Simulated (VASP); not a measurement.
# NiS (P6_3/mmc) in VASP: a series of runs

NiS is run at these levels: r2SCAN+U; tasks: single point.

All numbers are computed with VASP 6.6.1; they aren't measurements. Logs are shortened: lines on timing, memory, paths and dates and some standing lists are left out, and cuts for length are marked.

### 1 The cell of the first run

Symmetry: P6_3/mmc, No. 194, hexagonal system. The conventional cell has a = 3.425 Å, b = 3.425 Å, c = 5.340 Å, α = 90.00°, β = 90.00°, γ = 120.00°. Within 3.2 Å of Ni (site symmetry -3m) lie 6 S at 2.39 Å and 2 Ni at 2.67 Å. Within 3.2 Å of S (site symmetry -6m2) lie 6 Ni at 2.39 Å.

### 2 Single point, r2SCAN+U, collinear spin, ferromagnetic start

POSCAR

```
NiS
1.0
    3.4250012100      0.0000000000      0.0000000000
   -1.7125006100      2.9661380600      0.0000000000
    0.0000000000      0.0000000000      5.3399998700
Ni S
2 2
Direct
    0.0000000000      0.0000000000      0.0000000000
    0.0000000000      0.0000000000      0.5000000000
    0.3333333333      0.6666666667      0.2500000000
    0.6666666667      0.3333333333      0.7500000000
```

INCAR.step1

```
SYSTEM = NiS
  PREC = Accurate
  ENCUT = 520
  ISMEAR = 0
  SIGMA = 0.05
  LREAL = .False.
  LASPH = .True.
  NELM = 150
  ISPIN = 2
  MAGMOM = 2 2 0 0
  LMAXMIX = 4
  LDAU = .True.
  LDAUTYPE = 1
  LDAUL = 2 -1
  LDAUU = 2 0
  LDAUJ = 0.5 0
  NBANDS = 28
  GGA = PE
  ALGO = Normal
  EDIFF = 1E-4
  LWAVE = .True.
  LCHARG = .False.
```

INCAR.step2

```
SYSTEM = NiS
  PREC = Accurate
  ENCUT = 520
  EDIFF = 1E-6
  ISMEAR = 0
  SIGMA = 0.05
  LREAL = .False.
  LASPH = .True.
  NELM = 150
  ALGO = Normal
  ISIF = 2
  LWAVE = .False.
  LCHARG = .False.
  ISPIN = 2
  MAGMOM = 2 2 0 0
  LORBIT = 11
  LMAXMIX = 4
  LDAU = .True.
  LDAUTYPE = 1
  LDAUL = 2 -1
  LDAUU = 2 0
  LDAUJ = 0.5 0
  LDAUPRINT = 1
  METAGGA = R2SCAN
  LMIXTAU = .True.
  NBANDS = 28
  ISTART = 1
```

KPOINTS

```
Automatic mesh
0
Gamma
  6 6 4
  0 0 0
```

Potentials or basis: VASP PAW PBE potentials, release 64 (Ni, S).

Launch:

```sh
cat potpaw_PBE.64/Ni/POTCAR potpaw_PBE.64/S/POTCAR > POTCAR
cp INCAR.step1 INCAR
mpirun -np 1 vasp_std > vasp.out
cp INCAR.step2 INCAR
mpirun -np 1 vasp_std > vasp.out
```

OUTCAR:

```text
SYSTEM = NiS
   PREC = Accurate
   ENCUT = 520
   EDIFF = 1E-6
   ISMEAR = 0
   LREAL = .False.
   LASPH = .True.
   NELM = 150
   ISIF = 2
   ISPIN = 2
   LORBIT = 11
   METAGGA = R2SCAN
   ISTART = 1

 ion  position               nearest neighbor table
   1  0.000  0.000  0.000-   4 2.39   3 2.39   4 2.39   3 2.39   4 2.39   3 2.39   2 2.67   2 2.67

   2  0.000  0.000  0.500-   4 2.39   3 2.39   4 2.39   3 2.39   4 2.39   3 2.39   1 2.67   1 2.67

   3  0.333  0.667  0.250-   1 2.39   2 2.39   1 2.39   2 2.39   1 2.39   2 2.39
   4  0.667  0.333  0.750-   1 2.39   2 2.39   1 2.39   2 2.39   1 2.39   2 2.39

  LATTYP: Found a hexagonal cell.
 ALAT       =     3.4250012100
 C/A-ratio  =     1.5591234988

  Lattice vectors:

 A1 = (   3.4250012100,   0.0000000000,   0.0000000000)
 A2 = (  -1.7125006100,   2.9661380600,   0.0000000000)
 A3 = (   0.0000000000,   0.0000000000,   5.3399998700)

Analysis of symmetry for initial positions (statically):
=====================================================================
 Subroutine PRICEL returns:
 Original cell was already a primitive cell.

 Routine SETGRP: Setting up the symmetry group for a
 hexagonal supercell.

 Subroutine GETGRP returns: Found 24 space group operations
 (whereof 12 operations were pure point group operations)
 out of a pool of 24 trial point group operations.

The static configuration has the point symmetry D_3d.
 The point group associated with its full space group is D_6h.

Analysis of symmetry for dynamics (positions and initial velocities):
=====================================================================
 Subroutine PRICEL returns:
 Original cell was already a primitive cell.

 Routine SETGRP: Setting up the symmetry group for a
 hexagonal supercell.

 Subroutine GETGRP returns: Found 24 space group operations
 (whereof 12 operations were pure point group operations)
 out of a pool of 24 trial point group operations.

The dynamic configuration has the point symmetry D_3d.
 The point group associated with its full space group is D_6h.

Analysis of structural, dynamic, and magnetic symmetry:
=====================================================================
 Subroutine PRICEL returns:
 Original cell was already a primitive cell.

 Routine SETGRP: Setting up the symmetry group for a
 hexagonal supercell.

 Subroutine GETGRP returns: Found 24 space group operations
 (whereof 12 operations were pure point group operations)
 out of a pool of 24 trial point group operations.

The overall configuration has the point symmetry D_3d.
 The point group associated with its full space group is D_6h.

 Subroutine INISYM returns: Found 24 space group operations
 (whereof 12 operations are pure point group operations),
 and found     1 'primitive' translations

----------------------------------------------------------------------------------------

                                     Primitive cell

  volume of cell :      54.2492

  direct lattice vectors                    reciprocal lattice vectors
     3.425001210  0.000000000  0.000000000     0.291970700  0.168569362  0.000000000
    -1.712500610  2.966138060  0.000000000     0.000000000  0.337138724  0.000000000
     0.000000000  0.000000000  5.339999870     0.000000000  0.000000000  0.187265922

  length of vectors
     3.425001210  3.425001216  5.339999870     0.337138724  0.337138724  0.187265922

  position of ions in fractional coordinates (direct lattice)
     0.000000000  0.000000000  0.000000000
     0.000000000  0.000000000  0.500000000
     0.333333333  0.666666667  0.250000000
[... 147 lines left out ...]
  o =  0.9286  v =  0.0000  0.0000  0.0000  0.0000  0.0000  0.7414  0.2439 -0.0000  0.5192  0.3483      0.0000  0.0000  0.0000  0.0000  0.0000  0.0000  0.0000  0.0000  0.0000  0.0000
  o =  0.9286  v =  0.0000  0.0000  0.0000  0.0000  0.0000 -0.3483  0.5192 -0.0000 -0.2439  0.7414      0.0000  0.0000  0.0000  0.0000  0.0000  0.0000  0.0000  0.0000  0.0000  0.0000
  o =  0.9286  v =  0.7424  0.2432 -0.0000  0.5177  0.3488  0.0000  0.0000  0.0000  0.0000  0.0000      0.0000  0.0000  0.0000  0.0000  0.0000  0.0000  0.0000  0.0000  0.0000  0.0000
  o =  0.9286  v = -0.3488  0.5177 -0.0000 -0.2432  0.7424  0.0000  0.0000  0.0000  0.0000  0.0000      0.0000  0.0000  0.0000  0.0000  0.0000  0.0000  0.0000  0.0000  0.0000  0.0000
  o =  0.9311  v =  0.0000  0.0000  0.0000  0.0000  0.0000  0.0000  0.0000  1.0000  0.0000  0.0000      0.0000  0.0000  0.0000  0.0000  0.0000  0.0000  0.0000  0.0000  0.0000  0.0000
  o =  0.9311  v =  0.0000  0.0000  1.0000  0.0000  0.0000  0.0000  0.0000  0.0000  0.0000  0.0000      0.0000  0.0000  0.0000  0.0000  0.0000  0.0000  0.0000  0.0000  0.0000  0.0000

atom =   2  type =  1  l = 2

 onsite density matrix

spin component  1

  0.8665 -0.0000  0.0000 -0.0890 -0.0000
 -0.0000  0.8009 -0.0000 -0.0000 -0.0890
  0.0000 -0.0000  0.9311 -0.0000  0.0000
 -0.0890 -0.0000 -0.0000  0.8009  0.0000
 -0.0000 -0.0890  0.0000  0.0000  0.8665

spin component  2

  0.8618 -0.0000  0.0000 -0.0953 -0.0000
 -0.0000  0.7925 -0.0000 -0.0000 -0.0953
  0.0000 -0.0000  0.9311 -0.0000  0.0000
 -0.0953 -0.0000 -0.0000  0.7925  0.0000
 -0.0000 -0.0953  0.0000  0.0000  0.8618

 occupancies and eigenvectors

  o =  0.7258  v =  0.0000  0.0000  0.0000  0.0000  0.0000  0.5192  0.3483 -0.0000  0.7414  0.2439      0.0000  0.0000  0.0000  0.0000  0.0000  0.0000  0.0000  0.0000  0.0000  0.0000
  o =  0.7258  v =  0.0000  0.0000  0.0000  0.0000  0.0000 -0.2439  0.7414 -0.0000 -0.3483  0.5192      0.0000  0.0000  0.0000  0.0000  0.0000  0.0000  0.0000  0.0000  0.0000  0.0000
  o =  0.7388  v =  0.5177  0.3488 -0.0000  0.7424  0.2432  0.0000  0.0000  0.0000  0.0000  0.0000      0.0000  0.0000  0.0000  0.0000  0.0000  0.0000  0.0000  0.0000  0.0000  0.0000
  o =  0.7388  v = -0.2432  0.7424 -0.0000 -0.3488  0.5177  0.0000  0.0000  0.0000  0.0000  0.0000      0.0000  0.0000  0.0000  0.0000  0.0000  0.0000  0.0000  0.0000  0.0000  0.0000
  o =  0.9286  v =  0.0000  0.0000  0.0000  0.0000  0.0000  0.7414 -0.2439 -0.0000 -0.5192  0.3483      0.0000  0.0000  0.0000  0.0000  0.0000  0.0000  0.0000  0.0000  0.0000  0.0000
  o =  0.9286  v =  0.0000  0.0000  0.0000  0.0000  0.0000 -0.3483 -0.5192 -0.0000  0.2439  0.7414      0.0000  0.0000  0.0000  0.0000  0.0000  0.0000  0.0000  0.0000  0.0000  0.0000
  o =  0.9286  v =  0.7424 -0.2432 -0.0000 -0.5177  0.3488  0.0000  0.0000  0.0000  0.0000  0.0000      0.0000  0.0000  0.0000  0.0000  0.0000  0.0000  0.0000  0.0000  0.0000  0.0000
  o =  0.9286  v = -0.3488 -0.5177 -0.0000  0.2432  0.7424  0.0000  0.0000  0.0000  0.0000  0.0000      0.0000  0.0000  0.0000  0.0000  0.0000  0.0000  0.0000  0.0000  0.0000  0.0000
  o =  0.9311  v =  0.0000  0.0000  0.0000  0.0000  0.0000  0.0000 -0.0000  1.0000 -0.0000  0.0000      0.0000  0.0000  0.0000  0.0000  0.0000  0.0000  0.0000  0.0000  0.0000  0.0000
  o =  0.9311  v =  0.0000 -0.0000  1.0000 -0.0000  0.0000  0.0000  0.0000  0.0000  0.0000  0.0000      0.0000  0.0000  0.0000  0.0000  0.0000  0.0000  0.0000  0.0000  0.0000  0.0000

 number of electron      31.9999984 magnetization       0.0718988

 Free energy of the ion-electron system (eV)
  ---------------------------------------------------
  ext. energy  EPLUGINS =         0.00000000
  ---------------------------------------------------
  free energy    TOTEN  =       -39.52241253 eV

  energy without entropy =      -39.51895780  energy(sigma->0) =      -39.52068517

 E-fermi :   8.3484     XC(G=0): -12.4337

 val. band max:        8.3248942984   @ k =   0.1667   0.0000   0.0000
 cond. band min:       8.3506502283   @ k =   0.3333  -0.0000   0.5000
 fundamental gap:      0.0257559299
 Fermi energy:         8.3483831691

 spin component 1

 k-point     1 :       0.0000    0.0000    0.0000
  band No.  band energies     occupation
      1      -8.0036      1.00000
      2      -5.7099      1.00000
      3       0.4224      1.00000
      4       3.4174      1.00000
      5       3.4174      1.00000
      6       4.7817      1.00000
[... 640 lines left out ...]
     27      21.7999      0.00000
     28      21.7999      0.00000
 Fermi energy:         8.3483831691

 spin component 2

 k-point     1 :       0.0000    0.0000    0.0000
  band No.  band energies     occupation
      1      -7.9938      1.00000
      2      -5.6988      1.00000
      3       0.4355      1.00000
      4       3.4595      1.00000
      5       3.4596      1.00000
      6       4.7904      1.00000
[... 640 lines left out ...]
     27      21.8141      0.00000
     28      21.8141      0.00000

------------------------ aborting loop because EDIFF is reached ----------------------------------------

  FORCE on cell =-STRESS in cart. coord.  units (eV):
  Direction    XX          YY          ZZ          XY          YZ          ZX
  --------------------------------------------------------------------------------------
  -------------------------------------------------------------------------------------
  Total       -1.5442093     -1.5442093     -2.0628607      0.0000000      0.0000000      0.0000000
  in kB      -45.6061484    -45.6061486    -60.9238217      0.0000001      0.0000000      0.0000000
  external PRESSURE =     -50.7120396 kB  Pullay stress =       0.0000000 kB

 VOLUME and BASIS-vectors are now :
 -----------------------------------------------------------------------------
  energy-cutoff  :      520.00
  volume of cell :       54.25
      direct lattice vectors                 reciprocal lattice vectors
     3.425001210  0.000000000  0.000000000     0.291970700  0.168569362  0.000000000
    -1.712500610  2.966138060  0.000000000     0.000000000  0.337138724  0.000000000
     0.000000000  0.000000000  5.339999870     0.000000000  0.000000000  0.187265922

 POSITION                                       TOTAL-FORCE (eV/Angst)
 -----------------------------------------------------------------------------------
      0.00000      0.00000      0.00000        -0.000000      0.000000      0.000000
      0.00000      0.00000      2.67000        -0.000000      0.000000      0.000000
     -0.00000      1.97743      1.33500         0.000000      0.000000     -0.000000
      1.71250      0.98871      4.00500         0.000000     -0.000000      0.000000
 -----------------------------------------------------------------------------------
    total drift:                               -0.000000     -0.000000     -0.000000

  FREE ENERGIE OF THE ION-ELECTRON SYSTEM (eV)
  ---------------------------------------------------
  free  energy   TOTEN  =       -39.5224125295 eV

  energy  without entropy=      -39.5189578040  energy(sigma->0) =      -39.52068517

 total charge

# of ion       s       p       d       tot
------------------------------------------
    1        0.372   0.448   8.478   9.298
    2        0.372   0.448   8.478   9.298
    3        1.341   2.329   0.000   3.670
    4        1.341   2.329   0.000   3.670
--------------------------------------------------
tot          3.426   5.554  16.956  25.936

 magnetization (x)

# of ion       s       p       d       tot
------------------------------------------
    1        0.000   0.001   0.029   0.030
    2        0.000   0.001   0.029   0.030
    3        0.001   0.007   0.000   0.008
    4        0.001   0.007   0.000   0.008
--------------------------------------------------
tot          0.002   0.015   0.059   0.076
```

It took 29 min on 1 thread of Intel Xeon Platinum 8259CL at 2.50GHz (Skylake/Cascade Lake), shared host; peak memory 0.24 GiB.

Results:

| Property | Result |
| --- | --- |
| Free energy | -39.5224 eV |
| Pressure | -5.1 GPa |
| Net moment | 0.07 μB per cell |
| Site moments | Ni +0.03; S +0.01 μB |
| Valence electrons inside the program's atomic spheres | Ni 9.30; S 3.67 |

Eigenvalues of the final occupation matrices:
```csv
site,spin,trace,eigenvalues
site 1 d,1,4.27,0.74 0.74 0.93 0.93 0.93
site 1 d,2,4.24,0.73 0.73 0.93 0.93 0.93
site 2 d,1,4.27,0.74 0.74 0.93 0.93 0.93
site 2 d,2,4.24,0.73 0.73 0.93 0.93 0.93
```

Caveat: the starting moments collapsed, and a magnetic state may lie lower; the PAW data sets were made with another functional, which shifts forces and pressure a little.

### 3 Single point, r2SCAN+U, collinear spin, antiferromagnetic start

POSCAR is that of step 2.

INCAR.step1

```
PREC = Accurate ; ENCUT = 520
ISMEAR = 0 ; SIGMA = 0.05
LREAL = F ; LASPH = T
NELM = 150 ; ISPIN = 2
MAGMOM = 1.33 -1.33 0 0 ; LMAXMIX = 4
LDAU = T ; LDAUTYPE = 1
LDAUL = 2 -1 ; LDAUU = 2 0
LDAUJ = 0.5 0 ; NBANDS = 28
GGA = PE ; ALGO = Normal
EDIFF = 1E-4 ; LWAVE = T
LCHARG = F
```

INCAR.step2

```
PREC = Accurate ; ENCUT = 520
EDIFF = 1E-6 ; ISMEAR = 0
SIGMA = 0.05 ; LREAL = F
LASPH = T ; NELM = 150
ALGO = Normal ; ISIF = 2
LWAVE = F ; LCHARG = F
ISPIN = 2 ; MAGMOM = 1.33 -1.33 0 0
LORBIT = 11 ; LMAXMIX = 4
LDAU = T ; LDAUTYPE = 1
LDAUL = 2 -1 ; LDAUU = 2 0
LDAUJ = 0.5 0 ; LDAUPRINT = 1
METAGGA = R2SCAN ; LMIXTAU = T
NBANDS = 28 ; ISTART = 1
```

KPOINTS

```
Automatic mesh
0
Gamma
  6 6 4
```

Potentials or basis: VASP PAW PBE potentials, release 64 (Ni, S).

Launch:

```sh
cat potpaw_PBE.64/Ni/POTCAR potpaw_PBE.64/S/POTCAR > POTCAR
cp INCAR.step1 INCAR
mpirun -np 1 vasp_std > vasp.out
cp INCAR.step2 INCAR
mpirun -np 1 vasp_std > vasp.out
```

Run time: 4.2 min. Hardware: 1 thread of Intel Xeon Platinum 8259CL at 2.50GHz (Skylake/Cascade Lake), shared host; peak memory 0.23 GiB.

The run converged. Its results:

```
Free energy                                           : -40.7841 eV
Pressure                                              : 7.4 GPa
Band gap on the k mesh                                : 1.33 eV, indirect (least direct gap 1.66 eV)
Net moment                                            : 0.00 μB per cell
Site moments                                          : Ni +1.30, -1.30; S +0.00 μB
Valence electrons inside the program's atomic spheres : Ni 9.15; S 3.78
```

Stress tensor (GPa, compression positive):
```
6.97 0.00 0.00
0.00 6.97 0.00
0.00 0.00 8.19
```

Levels at points of the mesh, in eV from the valence-band top:
Spin up:
```tsv
k point	band 13	band 14	band 15	band 16	band 17	band 18	band 19	band 20
(0.00, 0.00, 0.00)	-1.68	-1.04	-1.04	-0.36	2.28	2.28	4.62	5.46
(0.50, 0.00, 0.00)	-2.64	-2.34	-1.59	-1.11	1.63	2.49	5.18	5.47
(0.00, 0.00, 0.50)	-2.38	-2.10	0.00	0.00	2.12	2.12	6.05	6.20
(0.50, 0.00, 0.50)	-2.34	-2.27	-1.26	-0.67	1.35	2.26	4.26	4.38
```
Spin down:
| k point | band 14 | band 15 | band 16 | band 17 | band 18 | band 19 |
| --- | --- | --- | --- | --- | --- | --- |
| (0.00, 0.00, 0.00) | -1.04 | -1.04 | -0.36 | 2.28 | 2.28 | 4.62 |
| (0.50, 0.00, 0.00) | -2.34 | -1.59 | -1.11 | 1.63 | 2.49 | 5.18 |
| (0.00, 0.00, 0.50) | -2.10 | 0.00 | 0.00 | 2.12 | 2.12 | 6.05 |
| (0.50, 0.00, 0.50) | -2.27 | -1.26 | -0.67 | 1.35 | 2.26 | 4.26 |

Eigenvalues of the final occupation matrices:
```csv
site,spin,trace,eigenvalues
site 1 d,1,4.82,0.95 0.95 0.95 0.98 0.98
site 1 d,2,3.49,0.32 0.32 0.95 0.95 0.95
site 2 d,1,3.49,0.32 0.32 0.95 0.95 0.95
site 2 d,2,4.82,0.95 0.95 0.95 0.98 0.98
```

Caveat: the PAW data sets were made with another functional, which shifts forces and pressure a little. The state reached can hang on the start; a lower one may exist.
